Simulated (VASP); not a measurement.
Input of a VASP 6.6.1 run:

Contents of POSCAR:

```
NaMgF3
1.0
    3.9508390000      0.0000000000      0.0000000000
    0.0000000000      3.9508390000      0.0000000000
    0.0000000000      0.0000000000      3.9508390000
Mg Na F
1 1 3
Direct
    0.5000000000      0.5000000000      0.5000000000
    0.0000000000      0.0000000000      0.0000000000
    0.0000000000      0.5000000000      0.5000000000
    0.5000000000      0.0000000000      0.5000000000
    0.5000000000      0.5000000000      0.0000000000
```

INCAR.step1

```
SYSTEM = NaMgF3
ALGO = Normal
EDIFF = 1E-8
EDIFFG = -0.002
ENCUT = 600
GGA = PS
IBRION = 2
ISIF = 3
ISMEAR = 0
KPAR = 4
LASPH = .TRUE.
LCHARG = .FALSE.
LREAL = .FALSE.
LWAVE = .FALSE.
NELM = 100
NSW = 40
PREC = Accurate
SIGMA = 0.02
```

The input INCAR.step2:

```
SYSTEM = NaMgF3
ALGO = Normal
EDIFF = 1E-8
ENCUT = 600
GGA = PS
IBRION = 8
ISIF = 2
ISMEAR = 0
KPAR = 4
LASPH = .TRUE.
LCHARG = .FALSE.
LEPSILON = .TRUE.
LREAL = .FALSE.
LWAVE = .FALSE.
NELM = 100
NSW = 1
PREC = Accurate
SIGMA = 0.02
```

Contents of KPOINTS:

```
k-points
0
G
  8 8 8
  0 0 0
```

Potentials or basis: VASP PAW PBE potentials, release 64 (Mg, Na_pv, F).

The run is started by

```sh
$ cat potpaw_PBE.64/Mg/POTCAR potpaw_PBE.64/Na_pv/POTCAR potpaw_PBE.64/F/POTCAR > POTCAR
$ cp INCAR.step1 INCAR
$ mpirun -np 4 vasp_std > vasp.out
$ cp CONTCAR POSCAR
$ cp INCAR.step2 INCAR
$ mpirun -np 4 vasp_std > vasp.out
```

Question: Predict the electronic dielectric tensor (diagonal).

Answer: 1.93.

Question: Estimate the Born charges (mean of the diagonal).

Answer: Mg +1.90; Na +1.14; F -1.01 e.

Question: Estimate the relaxed cell.

Answer: a = 3.896 Å, b = 3.896 Å, c = 3.896 Å, α = 90.00°, β = 90.00°, γ = 90.00°.

Question: Estimate the relaxed volume.

Answer: 11.83 Å³/atom.

Electronic dielectric tensor:
```
1.93 0.00 0.00
0.00 1.93 0.00
0.00 0.00 1.93
```

Caveat: some modes are imaginary; the PAW data sets were made with another functional, which shifts forces and pressure a little.

Time and hardware: the PBEsol phonon run behind this took 6.1 min of wall time on 4 MPI ranks of Intel Xeon Platinum 8488C (Sapphire Rapids). The host was shared, so the time is rough.
